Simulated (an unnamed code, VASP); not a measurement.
# NiO: VASP beside the unnamed code, part 2 of 3

Aim: how closely do two programs agree when they are given the same cell, functional and k mesh? The cell is taken from a series of runs on this material, whose earlier steps may have relaxed, scaled, displaced or heated it; both programs get it as it stands.

VASP 6.6.1 and the unnamed code.

So far: Set-up; the unnamed code: single point, PBE, DFT+U.

**3. VASP: single point, PBE, DFT+U**

Level of this step: PBE, DFT+U (Ni d 5.94 eV), spin-polarised from a ferrimagnetic start; plane waves and PAW (Ni, O) (VASP).

The same cell, functional, mesh and smearing now go to VASP, with its own data sets.

Lines of VASP's logs that name or quote its potential files are left out.

INCAR

```
SYSTEM = NiO
PREC = Accurate
ENCUT = 520
EDIFF = 1E-06
NELM = 200
ISMEAR = -1
SIGMA = 0.05
LREAL = .FALSE.
ALGO = Normal
GGA = PE
NBANDS = 35
ISPIN = 2
MAGMOM = 1.7 1.7 -1.68 0.07 0.07 0.07
LDAU = .TRUE.
LDAUTYPE = 2
LDAUL = 2 -1
LDAUU = 5.94 0
LDAUJ = 0 0
LDAUPRINT = 1
LASPH = .TRUE.
LMAXMIX = 4
LORBIT = 11
LWAVE = .FALSE.
LCHARG = .FALSE.
ISIF = 2
GGA_COMPAT = .FALSE.
KPAR = 2
```

POSCAR

```
NiO
1.0
    0.0000000000     -2.0859016410     -2.0859016410
   -4.1718032820      0.0000000000      0.0000000000
    2.0859016410      4.1718032820     -2.0859016410
Ni O
3 3
Direct
    0.6666666667      0.6666666667      0.3333333333
    0.3333333333      0.3333333333      0.6666666667
    0.0000000000      0.0000000000      0.0000000000
    0.6666666667      0.1666666667      0.3333333333
    0.3333333333      0.8333333333      0.6666666667
    0.0000000000      0.5000000000      0.0000000000
```

KPOINTS

```
Automatic mesh
0
Gamma
9 9 9
0 0 0
```

PAW data sets: Ni and O (PBE family, release 64).

Started as:

```
$ mpirun -np 2 vasp_std
```

Numbers of over 12 decimals in the logs are rounded to 6 here.

Log:

```text
[banner, memory and clock lines left out]
running    2 mpi-ranks, on    1 nodes
 distrk:  each k-point on    1 cores,    2 groups
 distr:  one band on    1 cores,    1 groups

 POSCAR found type information on POSCAR NiO
 POSCAR found :  2 types and       6 ions
 LDA part: xc-table for (Slater+PW92), standard interpolation
 POSCAR, INCAR and KPOINTS ok, starting setup
 FFT: planning ... GRIDC
 FFT: planning ... GRID_SOFT
 FFT: planning ... GRID
 WAVECAR not read
 entering main loop
       N       E                     dE             d eps       ncg     rms          rms(c)
DAV:   1     0.457638761242E+03    0.45764E+03   -0.22062E+04 17740   0.182E+03
DAV:   2     0.329446127545E+02   -0.42469E+03   -0.38657E+03 17727   0.413E+02
DAV:   3    -0.273425914850E+02   -0.60287E+02   -0.57208E+02 19393   0.169E+02
DAV:   4    -0.292578764051E+02   -0.19153E+01   -0.19003E+01 20168   0.315E+01
DAV:   5    -0.292881236802E+02   -0.30247E-01   -0.30238E-01 21950   0.373E+00    0.274E+01
DAV:   6    -0.285261816089E+02    0.76194E+00   -0.37235E+01 25515   0.111E+02    0.301E+01
DAV:   7    -0.299531377403E+02   -0.14270E+01   -0.80761E+00 20706   0.410E+01    0.155E+01
DAV:   8    -0.304142683363E+02   -0.46113E+00   -0.15766E+00 24268   0.161E+01    0.111E+01
DAV:   9    -0.306846088747E+02   -0.27034E+00   -0.24744E-01 21607   0.136E+01    0.201E+00
DAV:  10    -0.306892099703E+02   -0.46011E-02   -0.15031E-01 26401   0.538E+00    0.681E-01
DAV:  11    -0.306938944265E+02   -0.46845E-02   -0.51039E-02 18445   0.199E+00    0.280E-01
DAV:  12    -0.306943447180E+02   -0.45029E-03   -0.11203E-03 23105   0.328E-01    0.155E-01
DAV:  13    -0.306946357012E+02   -0.29098E-03   -0.34211E-04 22326   0.477E-01    0.748E-02
DAV:  14    -0.306946867046E+02   -0.51003E-04   -0.16318E-04 21591   0.191E-01    0.186E-02
DAV:  15    -0.306946964038E+02   -0.96992E-05   -0.33848E-05 22053   0.624E-02    0.123E-02
DAV:  16    -0.306946990878E+02   -0.26840E-05   -0.30544E-06 18869   0.234E-02    0.736E-03
DAV:  17    -0.306947007838E+02   -0.16959E-05   -0.15203E-06 13313   0.223E-02    0.428E-03
DAV:  18    -0.306947013835E+02   -0.59969E-06   -0.15698E-06 14418   0.133E-02
   1 F= -.30694701E+02 E0= -.30694701E+02  d E =-.295729E-10  mag=     2.0000
```

OUTCAR, selected parts (step 3):

```text
ion  position               nearest neighbor table
   1  0.667  0.667  0.333-   6 2.09   4 2.09   5 2.09   4 2.09   6 2.09   5 2.09   2 2.95   3 2.95
                             2 2.95   3 2.95   3 2.95   2 2.95   3 2.95   3 2.95   2 2.95   2 2.95
   2  0.333  0.333  0.667-   6 2.09   5 2.09   6 2.09   5 2.09   4 2.09   4 2.09   3 2.95   1 2.95
                             1 2.95   3 2.95   1 2.95   3 2.95   3 2.95   3 2.95   1 2.95   1 2.95
   3  0.000  0.000  0.000-   4 2.09   5 2.09   4 2.09   6 2.09   6 2.09   5 2.09   2 2.95   1 2.95
                             2 2.95   1 2.95   2 2.95   1 2.95   1 2.95   1 2.95   2 2.95   2 2.95
   4  0.667  0.167  0.333-   3 2.09   1 2.09   2 2.09   1 2.09   3 2.09   2 2.09
   5  0.333  0.833  0.667-   3 2.09   2 2.09   3 2.09   2 2.09   1 2.09   1 2.09
   6  0.000  0.500  0.000-   1 2.09   2 2.09   1 2.09   3 2.09   3 2.09   2 2.09

  LATTYP: Found a body centered orthorhombic cell.
 ALAT       =     2.9499103905
 B/A-ratio  =     1.4142135624
 C/A-ratio  =     3.0000000000

 Subroutine GETGRP returns: Found  8 space group operations
 (whereof  8 operations were pure point group operations)

The static configuration has the point symmetry D_2h.

 Found    125 irreducible k-points:

   k-points           NKPTS =    125   k-points in BZ     NKDIM =    125   number of bands    NBANDS=     35

   dimension x,y,z NGX =    24 NGY =   32 NGZ =   40
   dimension x,y,z NGXF=    48 NGYF=   64 NGZF=   80

   ENCUT  =  520.0 eV  38.22 Ry    6.18 a.u.   5.48  7.76  9.50*2*pi/ulx,y,z

   NELECT =      48.0000    total number of electrons

 k-points in reciprocal lattice and weights: Automatic mesh
   0.00000000  0.00000000  0.00000000       0.001
   0.11111111  0.00000000  0.00000000       0.005
   0.22222222  0.00000000  0.00000000       0.005
   0.33333333  0.00000000  0.00000000       0.005
   0.44444444  0.00000000  0.00000000       0.005
   0.00000000  0.11111111  0.00000000       0.005
   0.11111111  0.11111111  0.00000000       0.011
   0.22222222  0.11111111  0.00000000       0.011
   0.33333333  0.11111111  0.00000000       0.011
[...]
o =  1.0301  v =  0.0000  0.0000  0.0000  0.0000  0.0000  0.0000  0.0000 -0.8660  0.0000 -0.5000      0.0000  0.0000  0.0000  0.0000  0.0000  0.0000  0.0000  0.0000  0.0000  0.0000
  o =  1.0342  v =  0.0000  0.0000  0.0000  0.0000  0.0000  0.0000 -0.0007  0.5000 -0.0000 -0.8660      0.0000  0.0000  0.0000  0.0000  0.0000  0.0000  0.0000  0.0000  0.0000  0.0000

 average (electrostatic) potential at core
       1 -84.3516       2 -84.3516       3 -84.3136       4 -67.5313       5 -67.5313
       6 -67.4588

 E-fermi :   7.7650

 spin component 1
 k-point     1 :       0.0000    0.0000    0.0000
  band No.  band energies     occupation
    ...
     21       4.5490      1.00000
     22       5.4946      1.00000
     23       5.4972      1.00000
     24       5.5006      1.00000
     25       6.0678      1.00000
     26       9.7240      0.00000
     27       9.9343      0.00000
     28      10.4835      0.00000
     29      16.6367      0.00000
     30      16.7525      0.00000
    ...

 k-point     2 :       0.1111    0.0000    0.0000
  band No.  band energies     occupation
    ...
     21       4.5353      1.00000
     22       5.1073      1.00000
     23       5.5074      1.00000
     24       5.6254      1.00000
     25       5.7748      1.00000
     26       9.9446      0.00000
     27      10.3101      0.00000
     28      10.5327      0.00000
     29      16.5688      0.00000
     30      16.9305      0.00000
    ...

 k-point     3 :       0.2222    0.0000    0.0000
  band No.  band energies     occupation
    ...
     21       4.4862      1.00000
     22       4.6062      1.00000
     23       5.0888      1.00000
     24       5.4831      1.00000
     25       5.8930      1.00000
     26       9.9577      0.00000
     27      10.3242      0.00000
     28      11.9529      0.00000
     29      16.1004      0.00000
     30      16.6658      0.00000
    ...

 k-point     4 :       0.3333    0.0000    0.0000
  band No.  band energies     occupation
    ...
     21       4.3384      1.00000
     22       4.4438      1.00000
     23       4.8507      1.00000
     24       5.3442      1.00000
     25       5.9517      1.00000
     26       9.9551      0.00000
     27      10.4670      0.00000
     28      13.5092      0.00000
     29      15.0219      0.00000
     30      16.5979      0.00000
    ...

 k-point     5 :       0.4444    0.0000    0.0000
  band No.  band energies     occupation
    ...
     21       4.3426      1.00000
     22       4.6180      1.00000
     23       4.7979      1.00000
     24       5.0604      1.00000
     25       5.9932      1.00000
     26       9.9437      0.00000
     27      10.6395      0.00000
     28      14.2491      0.00000
     29      14.8986      0.00000
     30      16.0469      0.00000
    ...

 k-point     6 :       0.0000    0.1111    0.0000
  band No.  band energies     occupation
    ...
     21       4.7444      1.00000
     22       5.2430      1.00000
     23       5.5335      1.00000
     24       5.5408      1.00000
     25       6.1059      1.00000
     26       9.9774      0.00000
     27      10.2191      0.00000
     28      10.4928      0.00000
     29      16.2412      0.00000
     30      16.3355      0.00000
    ...

  Total        1.0628561      0.9135786      0.9135786      0.0000000      0.0235705      0.0000000
  in kB       31.2717606     26.8796595     26.8796595      0.0000000      0.6935011      0.0000000
  external PRESSURE =      28.3436932 kB  Pullay stress =       0.0000000 kB

  energy-cutoff  :      520.00
  volume of cell :       54.45
      direct lattice vectors                 reciprocal lattice vectors
     0.000000000 -2.085901641 -2.085901641     0.000000000 -0.159802997 -0.319605994
    -4.171803282  0.000000000  0.000000000    -0.239704495  0.079901498 -0.079901498
     2.085901641  4.171803282 -2.085901641     0.000000000  0.159802997 -0.159802997

 POSITION                                       TOTAL-FORCE (eV/Angst)
 -----------------------------------------------------------------------------------
     -2.08590     -0.00000     -2.08590        -0.000000      0.025271     -0.025271
      0.00000      2.08590     -2.08590        -0.000000     -0.025271      0.025271
      0.00000      0.00000      0.00000        -0.000000      0.000000     -0.000000
     -0.00000     -0.00000     -2.08590        -0.000000      0.025566     -0.025566
     -2.08590      2.08590     -2.08590         0.000000     -0.025566      0.025566
     -2.08590      0.00000      0.00000         0.000000      0.000000     -0.000000
 -----------------------------------------------------------------------------------
    total drift:                               -0.000000     -0.000000     -0.000000

  FREE ENERGIE OF THE ION-ELECTRON SYSTEM (eV)
  ---------------------------------------------------
  free  energy   TOTEN  =       -30.6947013835 eV

  energy  without entropy=      -30.6947013834  energy(sigma->0) =      -30.69470138

 total charge
# of ion       s       p       d       tot
------------------------------------------
    1        0.345   0.427   8.232   9.004
    2        0.345   0.427   8.232   9.004
    3        0.344   0.426   8.238   9.008
    4        1.550   3.478   0.000   5.027
    5        1.550   3.478   0.000   5.027
    6        1.547   3.485   0.000   5.032
--------------------------------------------------
tot          5.680  11.720  24.702  42.103

 magnetization (x)
# of ion       s       p       d       tot
------------------------------------------
    1        0.008   0.008   1.775   1.791
    2        0.008   0.008   1.775   1.791
    3       -0.005  -0.002  -1.760  -1.767
    4        0.006   0.052   0.000   0.058
    5        0.006   0.052   0.000   0.058
    6        0.006   0.056   0.000   0.063
--------------------------------------------------
tot          0.030   0.174   1.790   1.993

[... 6 further parts left out ...]
```

The magnetic state follows from one typed start and may not be the lowest.

**4. Comparison**

Known differences besides the potentials themselves: VASP starts from the moments at which the unnamed code ended; U acts on the PAW sphere in VASP and on atomic orbitals in the unnamed code, so only states and trends compare; the data sets hold 72 valence electrons in the unnamed code (on its default PAW (the set named soft_2) files) and 48 in VASP; the cutoff is 420 eV in the unnamed code and 520 eV in VASP; site moments are counted in spheres of each program's own size. Total energies have different zeros and are not compared.

The two programs side by side:

```csv
quantity,unnamed code,VASP,difference
gap on the k mesh (eV),2.526,2.877,-0.352
total moment (μB),2.00,2.00,0.00
moment on Ni1 (μB),1.70,1.79,-0.10
moment on Ni2 (μB),1.70,1.79,-0.10
moment on Ni3 (μB),-1.68,-1.77,+0.09
moment on O6 (μB),0.07,0.06,+0.01
moment on O4 (μB),0.07,0.06,+0.01
moment on O5 (μB),0.07,0.06,+0.01
```

A gap on the mesh is an upper bound, since the band edges may lie between its points.

**5. Other set-ups**

Further runs change the set-up of one program: the unnamed code's method, potentials or start, or VASP's data sets, cutoff or form of LDA. The table gives the unnamed code less VASP for each quantity, since a change that brings one quantity closer may part another.

```csv
run,gap on the k mesh (eV),total moment (μB)
as above,-0.35,0
VASP with the data sets Ni_sv_GW and O,-0.10,0
```

**6. The unnamed code: single point, PBEsol, DFT+U, pair 2**

With cell and atoms fixed, the geometry can't cause a difference; cores, projectors, grids and the points listed under the comparison can.

The cell is taken from a series of runs on this material, whose earlier steps may have relaxed, scaled, displaced or heated it; both programs get it as it stands.

input.yaml

```yaml
crystal:
  lattice:
    - [0.0, -2.085901641, -2.085901641]
    - [-4.171803282, 0.0, 0.0]
    - [2.085901641, 4.171803282, -2.085901641]
  atoms:
    - { symbol: Ni, position: [0.666666667, 0.666666667, 0.333333333], spin: 2.0 }
    - { symbol: Ni, position: [0.333333333, 0.333333333, 0.666666667], spin: 2.0 }
    - { symbol: Ni, position: [0.0, 0.0, 0.0], spin: 2.0 }
    - { symbol: O, position: [0.666666667, 0.166666667, 0.333333333] }
    - { symbol: O, position: [0.333333333, 0.833333333, 0.666666667] }
    - { symbol: O, position: [0.0, 0.5, 0.0] }
magnetization:
  spin_polarized: true
kpoints:
  mp_grid: { grid: [9, 9, 9] }
hamiltonian:
  xc: pbesol
  hubbard:
    sites:
      - { species: Ni, l: d, u_eff: 6.0 }
      - { site: 0, l: d, u_eff: 6.0, starting_ns: [{ spin: up, occupation_matrix: ni1_major }, { spin: down, occupation_matrix: ni1_minor }] }
      - { site: 1, l: d, u_eff: 6.0, starting_ns: [{ spin: up, occupation_matrix: ni1_major }, { spin: down, occupation_matrix: ni1_minor }] }
      - { site: 2, l: d, u_eff: 6.0, starting_ns: [{ spin: up, occupation_matrix: ni1_major }, { spin: down, occupation_matrix: ni1_minor }] }
    projectors: ortho-atomic
    occupation_matrices:
      ni1_major:
        matrix:
          - [0.998, 0.0, 0.0, 0.0, 0.0]
          - [0.0, 0.999, 0.0, 0.0, 0.0]
          - [0.0, 0.0, 0.999, 0.0, 0.0]
          - [0.0, 0.0, 0.0, 0.998, 0.0]
          - [0.0, 0.0, 0.0, 0.0, 0.999]
      ni1_minor:
        matrix:
          - [0.154, 0.0, 0.0, 0.0, 0.0]
          - [0.0, 0.997, 0.0, 0.0, 0.0]
          - [0.0, 0.0, 0.997, 0.0, 0.0]
          - [0.0, 0.0, 0.0, 0.154, 0.0]
          - [0.0, 0.0, 0.0, 0.0, 0.997]
scf:
  occupations: { method: fermi_dirac, width: 0.05 }
output:
  eigenvalues: true
```

Started as:

```
$ dft run input.yaml --threads 4 --pin off --max-ram 8192MiB --backend cpu --events-out ev --progress --plain --runs-dir out
```

Log:

```text
[...]
Crystal: 6 atoms, lattice volume = 54.454 Å³
Basis set: ecut = 420 eV, 1045 PW (Γ)
Bands: 47, of which v1, the nominal top of the filled ones, is band 36 counted from 1 (35 counted from 0)
Symmetry: 24 space group operations
[...]
k-points: 125 of 729
[...]
Starting moments: Σ|m| = 6 μB on 3 of 6 sites
[...]
k-point 1 ↑: bands = [... 32 lower, 10.5470, 10.8981, 11.6254, 11.8334, 11.9565, 12.1072, 13.2111, 16.1761, ... 7 higher]
  k-point 2 ↑: bands = [... 32 lower, 10.5500, 11.2037, 11.2258, 11.4557, 11.8382, 12.2890, 13.5187, 16.9184, ... 7 higher]
  k-point 124 ↓: bands = [... 32 lower, 11.3383, 16.4834, 16.4834, 17.1709, 17.1709, 17.8152, 17.8152, 20.0083, ... 7 higher]
Occupation matrices written to <dir>
[key lines of the parts left out:]
SCF converged after 11 iterations
Magnetization: 6.0000 μB (39.0000 up, 33.0000 down)
Free energy (F): -19089.481150 eV
Fermi energy:    14.653465 eV
```

The job ended after 14 s (4 threads of Arm Neoverse V1, shared host; peak memory 0.76 GiB).

**7. VASP: single point, PBEsol, DFT+U, pair 2**

The same cell, functional, mesh and smearing now go to VASP, with its own data sets.

Edit INCAR of step 3 so:

```diff
@@ -9,6 +9,6 @@
 ALGO = Normal
-GGA = PE
-NBANDS = 35
+GGA = PS
+NBANDS = 37
 ISPIN = 2
-MAGMOM = 1.7 1.7 -1.68 0.07 0.07 0.07
+MAGMOM = 1.71 1.71 1.71 0.22 0.22 0.22
 LDAU = .TRUE.
@@ -16,3 +16,3 @@
 LDAUL = 2 -1
-LDAUU = 5.94 0
+LDAUU = 6 0
 LDAUJ = 0 0
```

POSCAR is that of step 3.

KPOINTS is that of step 3.

Started as:

```
$ mpirun -np 2 vasp_std
```

Log:

```text
[banner, memory and clock lines left out]
running    2 mpi-ranks, on    1 nodes
[...]
|                                                                             |
|               ----> ADVICE to this user running VASP <----                  |
|                                                                             |
|     You enforced a specific xc type in the INCAR file but a different       |
|     [... a line on the potential file left out ...]
|     I HOPE YOU KNOW WHAT YOU ARE DOING!                                     |
|                                                                             |

 LDA part: xc-table for (Slater+PW92), standard interpolation
 POSCAR, INCAR and KPOINTS ok, starting setup
[...]
entering main loop
       N       E                     dE             d eps       ncg     rms          rms(c)
DAV:   1     0.453443918251E+03    0.45344E+03   -0.21920E+04 18932   0.173E+03
DAV:   2     0.290934084841E+02   -0.42435E+03   -0.38455E+03 18629   0.398E+02
DAV:   3    -0.299884257242E+02   -0.59082E+02   -0.56072E+02 20294   0.157E+02
DAV:   4    -0.318074796298E+02   -0.18191E+01   -0.18066E+01 20629   0.292E+01
[...]
DAV:  14    -0.330240816907E+02   -0.19183E-04   -0.69199E-05 22431   0.621E-02    0.170E-02
DAV:  15    -0.330240838960E+02   -0.22053E-05   -0.61012E-06 20804   0.239E-02    0.551E-03
DAV:  16    -0.330240839755E+02   -0.79462E-07   -0.15614E-06 14323   0.106E-02
   1 F= -.33024084E+02 E0= -.33024084E+02  d E =-.262700E-10  mag=     6.0000
```

Hardware: 2 MPI ranks of Intel Xeon 6975P-C (Granite Rapids), shared host.

From OUTCAR (step 7):

```text
  Total       -2.2522689     -2.2554685     -2.2554685     -0.0000000     -0.0001767      0.0000000
  in kB      -66.2671197    -66.3612590    -66.3612590     -0.0000000     -0.0051992      0.0000000
  external PRESSURE =     -66.3298792 kB  Pullay stress =       0.0000000 kB

 POSITION                                       TOTAL-FORCE (eV/Angst)
 -----------------------------------------------------------------------------------
     -2.08590     -0.00000     -2.08590        -0.000000      0.000000     -0.000000
      0.00000      2.08590     -2.08590        -0.000000     -0.000000      0.000000
      0.00000      0.00000      0.00000        -0.000000      0.000000      0.000000
     -0.00000     -0.00000     -2.08590         0.000000      0.000000     -0.000000
     -2.08590      2.08590     -2.08590        -0.000000     -0.000000      0.000000
     -2.08590      0.00000      0.00000         0.000000      0.000000     -0.000000
 -----------------------------------------------------------------------------------
    total drift:                               -0.000000     -0.000000     -0.000000

  FREE ENERGIE OF THE ION-ELECTRON SYSTEM (eV)
  ---------------------------------------------------
  free  energy   TOTEN  =       -33.0240839755 eV

  energy  without entropy=      -33.0240839755  energy(sigma->0) =      -33.02408398

 magnetization (x)
# of ion       s       p       d       tot
------------------------------------------
    1        0.011   0.014   1.781   1.805
    2        0.011   0.014   1.781   1.805
    3        0.011   0.014   1.781   1.805
    4        0.019   0.168   0.000   0.186
    5        0.019   0.168   0.000   0.186
    6        0.019   0.168   0.000   0.186
--------------------------------------------------
tot          0.090   0.544   5.342   5.976

[... 1 part as in an earlier step ...]

[... 2 further parts left out ...]
[key lines of the parts left out:]
E-fermi :   7.8184
```

The run ends at a pressure of -6.63 GPa.

**8. Comparison**

What differs besides the data sets and the points named for the pairs above, as far as they apply: the data sets hold 72 valence electrons in the unnamed code (on its default PAW (the set named soft_2) files) and 48 in VASP; the unnamed code makes its cores anew for this functional, VASP keeps those of its PBE data sets. Total energies have different zeros and are not compared.

The two programs side by side:

```csv
quantity,unnamed code,VASP,difference
total moment (μB),6.00,6.00,0.00
moment on Ni1 (μB),1.71,1.80,-0.10
moment on Ni2 (μB),1.71,1.80,-0.10
moment on Ni3 (μB),1.71,1.80,-0.10
moment on O4 (μB),0.22,0.19,+0.04
moment on O5 (μB),0.22,0.19,+0.04
moment on O6 (μB),0.22,0.19,+0.04
```

[end of part 2 of 3]

[Lines on the potential files, build, host, timing and source positions are cut from VASP's logs without a mark.]

[Logs are printed without paths, hosts, clocks, repeated set-up lines and the standing remarks that a program may print on its own settings, such as how far it seeks lower states.]

[Hosts, paths, dates, database ids (printed as entryN), source tags and the programs' standing remarks are cut or masked in the printed files.]

[VASP runs that did not converge can be left out without a line of their own.]
